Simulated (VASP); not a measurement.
# CaC2 (strained database structure): one PBE single-point calculation in two programs

```yaml
crystal:
  lattice:
    - [-1.83447, 1.83447, 3.19643]
    - [1.83447, -1.83447, 3.19643]
    - [1.83447, 1.83447, -3.19643]
  atoms:
    - { symbol: Ca, position: [0.00000, 0.00000, 0.00000] }
    - { symbol: C, position: [0.59770, 0.59770, 0.00000] }
    - { symbol: C, position: [0.40230, 0.40230, 0.00000] }
```

Each program uses its own PAW datasets. VASP's cell holds 18 valence electrons and the unnamed code's 18. The unnamed code's stress includes a Pulay correction; VASP's doesn't.

Cutoffs: 520 eV in VASP, 420 eV in the unnamed code. k meshes: 10×10×10 and 10×10×10.

```
                                VASP    unnamed
gap between bands v and c    0.78 eV    0.79 eV
         least direct gap    1.99 eV    1.99 eV
                 pressure    8.7 GPa    8.2 GPa
            largest force  0.79 eV/Å  0.67 eV/Å
```

Band v is the last that the valence electrons fill when counted band by band, and c is the next. Levels in eV from the top of v, the unnamed code:

| point | v−1 | v | c | c+1 |
| --- | --- | --- | --- | --- |
| Γ | -1.15 | -1.15 | 3.04 | 3.04 |
| X | -1.86 | -1.21 | 0.79 | 5.27 |
| P | -2.61 | -0.57 | 2.82 | 2.82 |
| N | -2.19 | -1.10 | 4.71 | 5.87 |
| M | -1.77 | 0.00 | 3.03 | 6.45 |
| S | -2.12 | -0.51 | 5.06 | 5.52 |
| S_0 | -2.12 | -0.51 | 5.06 | 5.52 |
| R | -2.54 | -0.76 | 2.70 | 5.58 |

VASP:

| point | v−1 | v | c | c+1 |
| --- | --- | --- | --- | --- |
| Γ | -1.15 | -1.15 | 3.04 | 3.04 |
| X | -1.86 | -1.21 | 0.78 | 5.27 |
| P | -2.61 | -0.57 | 2.82 | 2.82 |
| N | -2.20 | -1.09 | 4.72 | 5.87 |
| M | -1.77 | 0.00 | 3.02 | 6.45 |
| S | -2.13 | -0.51 | 5.06 | 5.52 |
| S_0 | -2.13 | -0.51 | 5.06 | 5.52 |
| R | -2.55 | -0.76 | 2.70 | 5.58 |

Forces (eV/Å), VASP:

| atom | Fx | Fy | Fz |
| --- | --- | --- | --- |
| Ca | 0.000 | 0.000 | 0.000 |
| C | 0.000 | 0.000 | 0.792 |
| C | 0.000 | 0.000 | -0.792 |

unnamed code:

```
atom     Fx     Fy      Fz
  Ca  0.000  0.000   0.000
   C  0.000  0.000   0.671
   C  0.000  0.000  -0.671
```

The PBE single point behind this (3 atoms in its input) took 78 s on one MPI rank of Intel Xeon Platinum 8488C. Launch command: `mpirun -np 1 vasp_std`. The host was shared with other jobs, which can slow a run.
